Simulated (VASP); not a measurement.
# Which native defect does WC (Qusongite) form most easily?, part 7 of 7

Aim: formation energies of the vacancies and antisites of WC (Qusongite), in the two limits of its composition. The start is a cell from a database of measured crystal structures.

VASP 6.6.1, plane waves and PAW; the level of theory is named at each step.

So far, formation energy of the neutral defect (eV): step 7 (energies of this defect, 53 atoms, defect vacancy, element W) 6.88; step 9 (energies of this defect, 53 atoms, defect vacancy, element C) 2.67; step 11 (energies of this defect, 54 atoms, defect substitution, element C) 11.4.

## Step 14: The defect cell, 55 atoms, defect interstitial W

This step: PBEsol; plane waves and PAW (W, C) (VASP 6.6.1).

System of this step: W28C27 (Qusongite). The cell holds 55 atoms: 28 W and 27 C. Its edges and angles: a = 8.697 Å, b = 8.697 Å, c = 8.481 Å, α = 90.0°, β = 90.0°, γ = 120.0°. It derives from WC (Qusongite). Nearest the centre at fractional (0.111, 0.222, 0.083): W28 at 0.00 Å, W1 at 1.82 Å, W4 at 1.82 Å, W13 at 1.82 Å, C47 at 1.82 Å, C29 at 1.82 Å, C32 at 1.82 Å, C49 at 2.70 Å.

INCAR

```
SYSTEM = W28C27
PREC = Normal
ENCUT = 400
EDIFF = 1E-05
NELM = 120
ISMEAR = 1
SIGMA = 0.2
LREAL = Auto
ALGO = Fast
GGA = PS
NBANDS = 176
LASPH = .TRUE.
LORBIT = 11
LWAVE = .FALSE.
LCHARG = .TRUE.
KPAR = 4
NCORE = 2
IBRION = 2
NSW = 50
ISIF = 2
EDIFFG = -0.03
POTIM = 0.4
MAXMIX = 40
ISYM = 2
```

POSCAR

```
W28C27
1.0
    8.6965342020      0.0000000000      0.0000000000
   -4.3482671010      7.5314195439      0.0000000000
    0.0000000000      0.0000000000      8.4809633964
W C
28 27
Direct
    0.0000000000      0.0000000000      0.0000000000
    0.0000000000      0.0000000000      0.3333333300
    0.0000000000      0.0000000000      0.6666666700
    0.0000000000      0.3333333300      0.0000000000
    0.0000000000      0.3333333300      0.3333333300
    0.0000000000      0.3333333300      0.6666666700
    0.0000000000      0.6666666700      0.0000000000
    0.0000000000      0.6666666700      0.3333333300
    0.0000000000      0.6666666700      0.6666666700
    0.3333333300      0.0000000000      0.0000000000
    0.3333333300      0.0000000000      0.3333333300
    0.3333333300      0.0000000000      0.6666666700
    0.3333333300      0.3333333300      0.0000000000
    0.3333333300      0.3333333300      0.3333333300
    0.3333333300      0.3333333300      0.6666666700
    0.3333333300      0.6666666700      0.0000000000
    0.3333333300      0.6666666700      0.3333333300
    0.3333333300      0.6666666700      0.6666666700
    0.6666666700      0.0000000000      0.0000000000
    0.6666666700      0.0000000000      0.3333333300
    0.6666666700      0.0000000000      0.6666666700
    0.6666666700      0.3333333300      0.0000000000
    0.6666666700      0.3333333300      0.3333333300
    0.6666666700      0.3333333300      0.6666666700
    0.6666666700      0.6666666700      0.0000000000
    0.6666666700      0.6666666700      0.3333333300
    0.6666666700      0.6666666700      0.6666666700
    0.1111111100      0.2222222200      0.0833333300
    0.2222222200      0.1111111100      0.1666666700
    0.2222222200      0.1111111100      0.5000000000
    0.2222222200      0.1111111100      0.8333333300
    0.2222222200      0.4444444400      0.1666666700
    0.2222222200      0.4444444400      0.5000000000
    0.2222222200      0.4444444400      0.8333333300
    0.2222222200      0.7777777800      0.1666666700
    0.2222222200      0.7777777800      0.5000000000
    0.2222222200      0.7777777800      0.8333333300
    0.5555555600      0.1111111100      0.1666666700
    0.5555555600      0.1111111100      0.5000000000
    0.5555555600      0.1111111100      0.8333333300
    0.5555555600      0.4444444400      0.1666666700
    0.5555555600      0.4444444400      0.5000000000
    0.5555555600      0.4444444400      0.8333333300
    0.5555555600      0.7777777800      0.1666666700
    0.5555555600      0.7777777800      0.5000000000
    0.5555555600      0.7777777800      0.8333333300
    0.8888888900      0.1111111100      0.1666666700
    0.8888888900      0.1111111100      0.5000000000
    0.8888888900      0.1111111100      0.8333333300
    0.8888888900      0.4444444400      0.1666666700
    0.8888888900      0.4444444400      0.5000000000
    0.8888888900      0.4444444400      0.8333333300
    0.8888888900      0.7777777800      0.1666666700
    0.8888888900      0.7777777800      0.5000000000
    0.8888888900      0.7777777800      0.8333333300
```

KPOINTS

```
Automatic mesh
0
Gamma
3 3 3
0 0 0
```

The projector-augmented-wave data sets are W and C (PBE family, release 64).

Run with:

```console
> mpirun -np 8 vasp_std
```

The log of the run:

```text
[banner, memory and clock lines left out]
running    8 mpi-ranks, on    1 nodes
[...]
[... a notice as in an earlier step ...]

 LDA part: xc-table for (Slater+PW92), standard interpolation
 POSCAR, INCAR and KPOINTS ok, starting setup
[...]
entering main loop
       N       E                     dE             d eps       ncg     rms          rms(c)
DAV:   1     0.100771018918E+04    0.10077E+04   -0.11179E+05  2464   0.119E+03
DAV:   2    -0.558856734150E+03   -0.15666E+04   -0.14956E+04  2968   0.338E+02
DAV:   3    -0.702264793545E+03   -0.14341E+03   -0.14015E+03  3352   0.858E+01
DAV:   4    -0.706794474789E+03   -0.45297E+01   -0.44937E+01  3032   0.168E+01
[...]
RMM:  15    -0.627102024965E+03    0.25711E-04   -0.81615E-04  2925   0.573E-02    0.130E-01
RMM:  16    -0.627102028598E+03   -0.36332E-05   -0.16990E-04  2705   0.219E-02    0.241E-02
RMM:  17    -0.627102029743E+03   -0.11450E-05   -0.39403E-05  1818   0.123E-02
   1 F= -.62710203E+03 E0= -.62709399E+03  d E =-.627102E+03
[...]
4 F= -.64334849E+03 E0= -.64334211E+03  d E =-.162465E+02
   5 F= -.64548911E+03 E0= -.64549525E+03  d E =-.214062E+01
   6 F= -.64553301E+03 E0= -.64553786E+03  d E =-.218452E+01
   7 F= -.64585345E+03 E0= -.64586077E+03  d E =-.320437E+00
   8 F= -.64589890E+03 E0= -.64590676E+03  d E =-.365886E+00
   9 F= -.64617847E+03 E0= -.64618703E+03  d E =-.279571E+00
  10 F= -.64624156E+03 E0= -.64625104E+03  d E =-.342658E+00
  11 F= -.64644559E+03 E0= -.64645195E+03  d E =-.204032E+00
  12 F= -.64645695E+03 E0= -.64646276E+03  d E =-.215389E+00
  13 F= -.64653245E+03 E0= -.64653703E+03  d E =-.754976E-01
  14 F= -.64653292E+03 E0= -.64653742E+03  d E =-.759740E-01
  15 F= -.64656425E+03 E0= -.64656754E+03  d E =-.313300E-01
  16 F= -.64656440E+03 E0= -.64656760E+03  d E =-.314723E-01
  17 F= -.64657803E+03 E0= -.64658162E+03  d E =-.136357E-01
  18 F= -.64657826E+03 E0= -.64658180E+03  d E =-.138691E-01
  19 F= -.64658187E+03 E0= -.64658556E+03  d E =-.361047E-02
  20 F= -.64658190E+03 E0= -.64658558E+03  d E =-.363859E-02
  21 F= -.64658260E+03 E0= -.64658626E+03  d E =-.700114E-03
 trial-energy change:   -0.000700  1 .order   -0.000702   -0.001670    0.000266
 step:   0.8346(harm=  0.8346)  dis= 0.00193  next Energy=  -646.582623 (dE=-0.720E-03)
 reached required accuracy - stopping structural energy minimisation
```

Elapsed: 16 min, on 8 MPI ranks of Intel Xeon Platinum 8259CL at 2.50GHz (Skylake/Cascade Lake), shared host; peak memory 3 GiB.

From OUTCAR (step 14):

```text
  Total       61.1147589     61.1147589     58.0530540      0.0000000      0.0000000      0.0000000
  in kB      176.2740757    176.2740757    167.4431614      0.0000000      0.0000000      0.0000000
  external PRESSURE =     173.3304376 kB  Pullay stress =       0.0000000 kB

 POSITION                                       TOTAL-FORCE (eV/Angst)
 -----------------------------------------------------------------------------------
      4.34827      7.37960      8.35914        -0.000000      0.001657     -0.000974
      4.34827      7.38145      2.92072        -0.000000      0.003335      0.026058
      0.00000      0.00625      5.64130         0.000000     -0.014899     -0.011947
      7.11564      2.58638      8.35914         0.001435     -0.000829     -0.000974
      7.11723      2.58546      2.92072         0.002888     -0.001667      0.026058
     -1.44401      2.50735      5.64130        -0.012903      0.007449     -0.011947
      5.79674      5.02040      8.46499        -0.003411     -0.001969     -0.013146
      5.79694      5.02051      2.81903        -0.005745     -0.003317     -0.000543
      5.79648      5.02025      5.64139        -0.003209     -0.001853      0.006435
     -1.40602      7.50636      8.43346        -0.023766      0.013721      0.010014
     -1.40655      7.50667      2.84886         0.001012     -0.000584      0.023158
     -1.44829      7.53076      5.64236         0.008013     -0.004626     -0.019240
      1.58090      2.58638      8.35914        -0.001435     -0.000829     -0.000974
      1.57930      2.58546      2.92072        -0.002888     -0.001667      0.026058
[...]
-----------------------------------------------------------------------------------
    total drift:                               -0.000105     -0.000064      0.380567

  FREE ENERGIE OF THE ION-ELECTRON SYSTEM (eV)
  ---------------------------------------------------
  free  energy   TOTEN  =      -646.5826028998 eV

  energy  without entropy=     -646.5935682156  energy(sigma->0) =     -646.58625801

[... 2 parts as in an earlier step ...]

[... 2 further parts left out ...]
[key lines of the parts left out:]
E-fermi :   8.8805
```

The run keeps the 6 symmetry operations of its start, so it cannot find a distortion of lower symmetry.

The run ended after 21 ionic steps, 19.481 eV below its first step, once the forces on the free atoms met EDIFFG = -0.03.

After the relaxation W has moved 0.69 Å from its start, and its nearest atoms are 3 C at 1.97 Å.

## Step 15: Energies of this defect, 55 atoms, defect interstitial

This step: point defect, PBEsol; plane waves and PAW (VASP 6.6.1).

This step runs nothing: it gathers the runs above.

The formation energy is the energy of the relaxed defect cell less that of the perfect cell, with each removed atom booked to its reference and each added atom taken from it.

References, in eV an atom: C -9.632 (crystal Fd-3m) and W -13.884 (crystal Im-3m). They were run at the supercell's cutoff and functional, without U, and count each element from its own phase.

## Step 16: All defects in both limits

This step: native point defects, PBEsol; plane waves and PAW (VASP 6.6.1).

Derived from the runs above.

Neutral cells; the limits come from the host's formation enthalpy alone. Formation energies:

```csv
defect,charge,"formation energy, W-rich (eV)","formation energy, C-rich (eV)"
W vacancy,0,6.882,6.413
C vacancy,0,2.201,2.67
W on the C site,0,10.88,11.82
C on the W site,0,11.6,10.67
interstitial W,0,14.91,15.38
```

## Step 17: Outcome

| Property | Result |
| --- | --- |
| host formation enthalpy | -0.235 eV/atom |

In the W-rich limit the cheapest defect is the C vacancy, at 2.20 eV. In the C-rich limit the cheapest defect is the C vacancy, at 2.67 eV. The supercell of 54 atoms is small. Potential shifts are not applied, only the charges listed were run, and a negative energy can also mean that the host's structure gives way. Each defect was run on one site, no other kinds were tried, and all belong to one structure, the phase of space group P-6m2. The limits are set by the pure elements; where other compounds of the two lie between, the true range is narrower and the order of defects can differ.

[Lines on the potential files, build, host, timing and source positions are cut from VASP's logs without a mark.]

[Logs are printed without paths, hosts, clocks, repeated set-up lines and the standing remarks that a program may print on its own settings, such as how far it seeks lower states.]

[Hosts, paths, dates, database ids (printed as entryN), source tags and the programs' standing remarks are cut or masked in the printed files.]

[Runs that stopped without an error message from VASP are left out.]

[In band tables of VASP the shares of atoms and orbitals are scaled to a sum of 1 inside the atoms' spheres.]
